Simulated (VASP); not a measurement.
# MoPt (Pmma) in VASP: notebook

Runs on MoPt. Level: PBEsol. Tasks: single point.

Program: VASP 6.6.1. These are calculated values, not measurements. Logs are shortened: lines on timing, memory, paths and dates and some standing lists are left out, and cuts for length are marked.

### Step 1. The cell of the first run

Symmetry: Pmma, No. 51, orthorhombic system. Conventional cell: a = 4.354 Å, b = 2.659 Å, c = 4.822 Å, α = 90.00°, β = 90.00°, γ = 90.00°. Within 3.5 Å of Mo (site symmetry mm2) lie 4 Mo at 2.66 to 2.68 Å and 8 Pt at 2.69 to 2.76 Å. Within 3.5 Å of Pt (site symmetry mm2) lie 4 Pt at 2.66 to 2.68 Å and 8 Mo at 2.69 to 2.76 Å.

### Step 2. Single point, PBEsol

INCAR

```
SYSTEM = MoPt
PREC     = Accurate       ! precision mode
ENCUT    = 520            ! plane-wave cutoff, eV
EDIFF    = 1E-6           ! SCF threshold, eV
ISMEAR   = -1             ! smearing method
SIGMA    = 0.1            ! smearing width, eV
LREAL    = .False.        ! projectors in reciprocal space
LASPH    = .True.         ! aspherical terms in the spheres
NELM     = 100            ! most SCF steps
ALGO     = Normal         ! electronic algorithm
ISIF     = 2              ! what is computed and relaxed
LWAVE    = .False.        ! write WAVECAR
LCHARG   = .False.        ! write CHGCAR
GGA      = PS             ! functional
NBANDS   = 32             ! bands
```

KPOINTS

```
regular mesh
0
Gamma
  5 8 5
  0 0 0
```

POSCAR

```
MoPt
1.0
    4.3539008653      0.0000000000      0.0000000000
    0.0000000000      2.6587952519      0.0000000000
    0.0000000000      0.0000000000      4.8224844359
Mo Pt
2 2
Direct
    0.2500000000      0.0000000000      0.1617500000
    0.7500000000      0.0000000000      0.8382500000
    0.2500000000      0.5000000000      0.6627300000
    0.7500000000      0.5000000000      0.3372700000
```

Potentials or basis: VASP PAW PBE potentials, release 64 (Mo_sv, Pt).

Run with:

```sh
$ cat potpaw_PBE.64/Mo_sv/POTCAR potpaw_PBE.64/Pt/POTCAR > POTCAR
$ mpirun -np 1 vasp_std > vasp.out
```

OUTCAR:

```text
SYSTEM = MoPt
   PREC = Accurate
   ENCUT = 520
   EDIFF = 1E-6
   ISMEAR = -1
   LREAL = .False.
   LASPH = .True.
   NELM = 100
   ISIF = 2
   GGA = PS

 ion  position               nearest neighbor table
   1  0.250  0.000  0.162-   2 2.68   2 2.68   4 2.69   4 2.69   4 2.69   4 2.69   3 2.75   3 2.75
                             3 2.76   3 2.76
   2  0.750  0.000  0.838-   1 2.68   1 2.68   3 2.69   3 2.69   3 2.69   3 2.69   4 2.75   4 2.75
                             4 2.76   4 2.76
   3  0.250  0.500  0.663-   4 2.68   4 2.68   2 2.69   2 2.69   2 2.69   2 2.69   1 2.75   1 2.75
                             1 2.76   1 2.76
   4  0.750  0.500  0.337-   3 2.68   3 2.68   1 2.69   1 2.69   1 2.69   1 2.69   2 2.75   2 2.75
                             2 2.76   2 2.76

  LATTYP: Found a simple orthorhombic cell.
 ALAT       =     2.6587952519
 B/A-ratio  =     1.6375465024
 C/A-ratio  =     1.8137855604

  Lattice vectors:

 A1 = (   0.0000000000,  -2.6587952519,   0.0000000000)
 A2 = (   4.3539008653,   0.0000000000,   0.0000000000)
 A3 = (   0.0000000000,   0.0000000000,   4.8224844359)

Analysis of symmetry for initial positions (statically):
=====================================================================
 Subroutine PRICEL returns:
 Original cell was already a primitive cell.

 Routine SETGRP: Setting up the symmetry group for a
 simple orthorhombic supercell.

 Subroutine GETGRP returns: Found  8 space group operations
 (whereof  4 operations were pure point group operations)
 out of a pool of  8 trial point group operations.

The static configuration has the point symmetry C_2h.
 The point group associated with its full space group is D_2h.

Analysis of symmetry for dynamics (positions and initial velocities):
=====================================================================
 Subroutine PRICEL returns:
 Original cell was already a primitive cell.

 Routine SETGRP: Setting up the symmetry group for a
 simple orthorhombic supercell.

 Subroutine GETGRP returns: Found  8 space group operations
 (whereof  4 operations were pure point group operations)
 out of a pool of  8 trial point group operations.

The dynamic configuration has the point symmetry C_2h.
 The point group associated with its full space group is D_2h.

 Subroutine INISYM returns: Found  8 space group operations
 (whereof  4 operations are pure point group operations),
 and found     1 'primitive' translations

----------------------------------------------------------------------------------------

                                     Primitive cell

  volume of cell :      55.8257

  direct lattice vectors                    reciprocal lattice vectors
     4.353900865  0.000000000  0.000000000     0.229679093  0.000000000  0.000000000
     0.000000000  2.658795252  0.000000000     0.000000000  0.376110195  0.000000000
     0.000000000  0.000000000  4.822484436     0.000000000  0.000000000  0.207361996

  length of vectors
     4.353900865  2.658795252  4.822484436     0.229679093  0.376110195  0.207361996

  position of ions in fractional coordinates (direct lattice)
     0.250000000  0.000000000  0.161750000
     0.750000000  0.000000000  0.838250000
     0.250000000  0.500000000  0.662730000
     0.750000000  0.500000000  0.337270000

  ion indices of the primitive-cell ions
   primitive index   ion index
                 1           1
                 2           2
                 3           3
                 4           4

----------------------------------------------------------------------------------------

 KPOINTS: regular mesh

Automatic generation of k-mesh.
 Grid dimensions read from file:
 generate k-points for:    5    8    5

 Generating k-lattice:

  Cartesian coordinates                     Fractional coordinates (reciprocal lattice)
     0.045935819  0.000000000  0.000000000     0.200000000  0.000000000  0.000000000
     0.000000000  0.047013774  0.000000000     0.000000000  0.125000000  0.000000000
     0.000000000  0.000000000  0.041472399     0.000000000  0.000000000  0.200000000

  Length of vectors
     0.045935819  0.047013774  0.041472399

  Shift w.r.t. Gamma in fractional coordinates (k-lattice)
     0.000000000  0.000000000  0.000000000

 Subroutine IBZKPT returns following result:
 ===========================================

 Found     45 irreducible k-points:

 Following reciprocal coordinates:
            Coordinates               Weight
  0.000000  0.000000  0.000000      1.000000
  0.200000  0.000000  0.000000      2.000000
  0.400000  0.000000  0.000000      2.000000
  0.000000  0.125000  0.000000      2.000000
  0.200000  0.125000  0.000000      4.000000
  0.400000  0.125000  0.000000      4.000000
[... 16 lines left out ...]
  0.200000  0.250000  0.200000      8.000000
  0.400000  0.250000  0.200000      8.000000
 [... further k-points ...]
   k-points           NKPTS =     45   k-points in BZ     NKDIM =     45   number of bands    NBANDS=     32
   number of dos      NEDOS =    301   number of ions     NIONS =      4
   total plane-waves  NPLWV =  23040
   dimension x,y,z NGX =    32 NGY =   20 NGZ =   36
   dimension x,y,z NGXF=    64 NGYF=   40 NGZF=   72
   ions per type =               2   2
   NGX,Y,Z   is equivalent  to a cutoff of  12.22, 12.51, 12.41 a.u.
   NGXF,Y,Z  is equivalent  to a cutoff of  24.44, 25.01, 24.82 a.u.
 SYSTEM =  MoPt
   PREC   = accura    normal or accurate (medium, high low for compatibility)
   ISTART =      0    job   : 0-new  1-cont  2-samecut
   ICHARG =      2    charge: 1-file 2-atom 10-const
   ISPIN  =      1    spin polarized calculation?
   LNONCOLLINEAR =      F non collinear calculations
   LSORBIT =      F    spin-orbit coupling
   LASPH  =      T    aspherical Exc in radial PAW
   ENCUT  =  520.0 eV  38.22 Ry    6.18 a.u.   8.10  4.94  8.97*2*pi/ulx,y,z
   NELM   =    100;   NELMIN=  2; NELMDL= -5     # of ELM steps
   EDIFF  = 0.1E-05   stopping-criterion for ELM
   LREAL  =      F    real-space projection
   EDIFFG = 0.1E-04   stopping-criterion for IOM
   NSW    =      0    number of steps for IOM
   IBRION =     -1    ionic relax: 0-MD 1-quasi-New 2-CG
   NFREE  =      0    steps in history (QN), initial steepest desc. (CG)
   ISIF   =      2    stress and relaxation
   ISYM   =      2    0-nonsym 1-usesym 2-fastsym
   POTIM  = 0.5000    time-step for ionic-motion
   TEBEG  =    0.0;   TEEND  =   0.0 temperature during run
   PSTRESS=    0.0 pullay stress
   NELECT =      48.0000    total number of electrons
   NUPDOWN=      -1.0000    fix difference up-down
   EMIN   =  10.00;   EMAX   =-10.00  energy-range for DOS
   EFERMI =   0.00;   METHOD = LEGACY
   ISMEAR =    -1;   SIGMA  =   0.10  broadening in eV -4-tet -1-fermi 0-gaus
   EFERMI_NEDOS =   21; number of points for ismear=-14 and -15
   IALGO  =     38    algorithm
   IMIX   =      4    mixing-type and parameters
     AMIX     =   0.40;   BMIX     =  1.00
     AMIX_MAG =   1.60;   BMIX_MAG =  1.00
  volume/ion in A,a.u.               =      13.96        94.18
  Fermi-wavevector in a.u.,A,eV,Ry     =   1.556720  2.941774 32.972045  2.423377
  Thomas-Fermi vector in A             =   2.660475
   LORBIT       =      0    0 simple, 1 ext, 2 COOP (PROOUT), +10 PAW based schemes
   GGA     = PS    functional components
   LHFCALC =     F    Hartree Fock is set to
   AEXX    =    0.0000 exact exchange contribution
   IVDW    =     0    specifies the selected vdW correction
   LEPSILON=     F    determine dielectric tensor
   LRPA    =     F    only Hartree local field effects (RPA)
 non-spin polarized calculation
  energy-cutoff  :      520.00
  volume of cell :       55.83
 maximum number of plane-waves:      1522
   NGX = 17   NGY =  9   NGZ = 17

 number of electron      48.0000001 magnetization

 Free energy of the ion-electron system (eV)
  ---------------------------------------------------
  ext. energy  EPLUGINS =         0.00000000
  ---------------------------------------------------
  free energy    TOTEN  =       -38.70243629 eV

  energy without entropy =      -38.61577737  energy(sigma->0) =      -38.65910683

 E-fermi :  13.7954     XC(G=0): -14.1444

 val. band max:       13.7791393044   @ k =   0.0000   0.5000   0.0000
 cond. band min:      13.8238175485   @ k =   0.2000   0.3750   0.2000
 fundamental gap:      0.0446782441
 Fermi energy:        13.7953677158

 k-point     1 :       0.0000    0.0000    0.0000
  band No.  band energies     occupation
      1     -47.3300      2.00000
      2     -47.1844      2.00000
      3     -21.7641      2.00000
      4     -21.6217      2.00000
      5     -21.3085      2.00000
      6     -21.0431      2.00000
[... 24 lines left out ...]
     31      18.2213      0.00000
     32      19.2467      0.00000

 k-point     2 :       0.2000    0.0000    0.0000
  band No.  band energies     occupation
      1     -47.3157      2.00000
      2     -47.1979      2.00000
      3     -21.7744      2.00000
      4     -21.6455      2.00000
      5     -21.2623      2.00000
      6     -21.0628      2.00000
[... 24 lines left out ...]
     31      17.5293      0.00000
     32      18.8106      0.00000

 k-point     3 :       0.4000    0.0000    0.0000
  band No.  band energies     occupation
      1     -47.2788      2.00000
      2     -47.2338      2.00000
      3     -21.7633      2.00000
      4     -21.7068      2.00000
      5     -21.1776      2.00000
      6     -21.1096      2.00000
[... 24 lines left out ...]
     31      16.7622      0.00000
     32      17.6317      0.00000

 k-point     4 :       0.0000    0.1250    0.0000
  band No.  band energies     occupation
      1     -47.3071      2.00000
      2     -47.1625      2.00000
      3     -21.7425      2.00000
      4     -21.6006      2.00000
      5     -21.2899      2.00000
      6     -21.0256      2.00000
[... 24 lines left out ...]
     31      18.6695      0.00000
     32      19.6513      0.00000

 k-point     5 :       0.2000    0.1250    0.0000
  band No.  band energies     occupation
      1     -47.2930      2.00000
      2     -47.1760      2.00000
      3     -21.7513      2.00000
      4     -21.6252      2.00000
      5     -21.2446      2.00000
      6     -21.0450      2.00000
[... 584 lines left out ...]
     31      17.2603      0.00000
     32      18.3755      0.00000

 k-point    22 :       0.0000    0.2500    0.2000
  band No.  band energies     occupation
      1     -47.2510      2.00000
      2     -47.1092      2.00000
      3     -21.6883      2.00000
      4     -21.5461      2.00000
      5     -21.4670      2.00000
      6     -21.3309      2.00000
[... 24 lines left out ...]
     31      20.8544      0.00000
     32      20.8668      0.00000

 k-point    23 :       0.2000    0.2500    0.2000
  band No.  band energies     occupation
      1     -47.2374      2.00000
      2     -47.1227      2.00000
      3     -21.6970      2.00000
      4     -21.5753      2.00000
      5     -21.4526      2.00000
      6     -21.3415      2.00000
[... 24 lines left out ...]
     31      18.8914      0.00000
     32      21.4267      0.00000

 k-point    24 :       0.4000    0.2500    0.2000
  band No.  band energies     occupation
      1     -47.2019      2.00000
      2     -47.1581      2.00000
      3     -21.6886      2.00000
      4     -21.6391      2.00000
      5     -21.4161      2.00000
      6     -21.3736      2.00000
[... 24 lines left out ...]
     31      18.8295      0.00000
     32      20.0097      0.00000

 [... further k-points ...]
[... 5 lines left out ...]
  --------------------------------------------------------------------------------------
  -------------------------------------------------------------------------------------
  Total        8.4060209      8.2014750      7.3667903      0.0000000      0.0000000      0.0000000
  in kB      241.2496991    235.3793093    211.4241665      0.0000000      0.0000000      0.0000000
  external PRESSURE =     229.3510583 kB  Pullay stress =       0.0000000 kB

 VOLUME and BASIS-vectors are now :
 -----------------------------------------------------------------------------
  energy-cutoff  :      520.00
  volume of cell :       55.83
      direct lattice vectors                 reciprocal lattice vectors
     4.353900865  0.000000000  0.000000000     0.229679093  0.000000000  0.000000000
     0.000000000  2.658795252  0.000000000     0.000000000  0.376110195  0.000000000
     0.000000000  0.000000000  4.822484436     0.000000000  0.000000000  0.207361996

 POSITION                                       TOTAL-FORCE (eV/Angst)
 -----------------------------------------------------------------------------------
      1.08848      0.00000      0.78004         0.000000     -0.000000      0.061821
      3.26543      0.00000      4.04245        -0.000000     -0.000000     -0.061821
      1.08848      1.32940      3.19601        -0.000000      0.000000      0.102506
      3.26543      1.32940      1.62648        -0.000000     -0.000000     -0.102506
 -----------------------------------------------------------------------------------
    total drift:                                0.000000      0.000000     -0.000000

  FREE ENERGIE OF THE ION-ELECTRON SYSTEM (eV)
  ---------------------------------------------------
  free  energy   TOTEN  =       -38.7024362937 eV

  energy  without entropy=      -38.6157773724  energy(sigma->0) =      -38.65910683
```

Run time: 79 s. Hardware: 1 thread of Intel Xeon 8259CL, shared host; peak memory 0.21 GiB.

Results:

* Free energy: -38.7024 eV
* Pressure: 22.9 GPa
* Largest force: 0.103 eV/Å
* Band gap on the k mesh: zero (bands 24 and 25 overlap by 2.40 eV)

Forces in eV/Å, atoms in the order of the input:
```
Mo   0.000  0.000  0.062
Mo   0.000  0.000 -0.062
Pt   0.000  0.000  0.103
Pt   0.000  0.000 -0.103
```

Caveat: the cell stands under pressure; the PAW data sets were made with another functional, which shifts forces and pressure a little; spin-orbit coupling is left out, which moves the levels of the heavy elements.

### Step 3. Single point, PBEsol

This run uses another cell than the first one, of 14.36 Å³/atom.

INCAR

```
  ALGO = Normal
  EDIFF = 1E-6
  ENCUT = 520
  GGA = PS
  ISIF = 2
  ISMEAR = -1
  LASPH = T
  LCHARG = F
  LREAL = F
  LWAVE = F
  NBANDS = 32
  NELM = 60
  PREC = Accurate
  SIGMA = 0.1
```

KPOINTS

```
k-points
0
Gamma
  5 8 5
```

POSCAR

```
MoPt
1.0
    4.3955675202      0.0000000000      0.0000000000
    0.0000000000      2.6842398147      0.0000000000
    0.0000000000      0.0000000000      4.8686354165
Mo Pt
2 2
Direct
    0.2500000000      0.0000000000      0.1617500000
    0.7500000000      0.0000000000      0.8382500000
    0.2500000000      0.5000000000      0.6627300000
    0.7500000000      0.5000000000      0.3372700000
```

Potentials or basis: VASP PAW PBE potentials, release 64 (Mo_sv, Pt).

Run with:

```sh
$ cat potpaw_PBE.64/Mo_sv/POTCAR potpaw_PBE.64/Pt/POTCAR > POTCAR
$ mpirun -np 1 vasp_std > vasp.out
```

It took 90 s on 1 thread of Intel Xeon 8259CL, shared host; peak memory 0.21 GiB.

It converged, with:

```yaml
Free_energy: -38.8782 eV
Pressure: 11.9 GPa
Largest_force: 0.112 eV/Å
Band_gap_on_the_k_mesh: zero (bands 24 and 25 overlap by 2.28 eV)
```

Forces on the atoms (eV/Å):
```
Mo   0.000  0.000  0.066
Mo   0.000  0.000 -0.066
Pt   0.000  0.000  0.112
Pt   0.000  0.000 -0.112
```

Stress tensor (GPa, compression positive):
```
12.74  0.00  0.00
 0.00 12.52  0.00
 0.00  0.00 10.52
```

Levels at points of the mesh, in eV from the Fermi level:
```tsv
k point	band 21	band 22	band 23	band 24	band 25	band 26	band 27	band 28
(0.00, 0.00, 0.00)	-2.37	-1.90	-1.87	-1.51	0.33	1.72	1.88	2.17
(0.00, 0.50, 0.00)	-1.91	-1.51	-1.16	-0.03	1.05	1.58	2.01	2.87
```

Caveat: the cell stands under pressure; the PAW data sets were made with another functional, which shifts forces and pressure a little; spin-orbit coupling is left out, which moves the levels of the heavy elements.
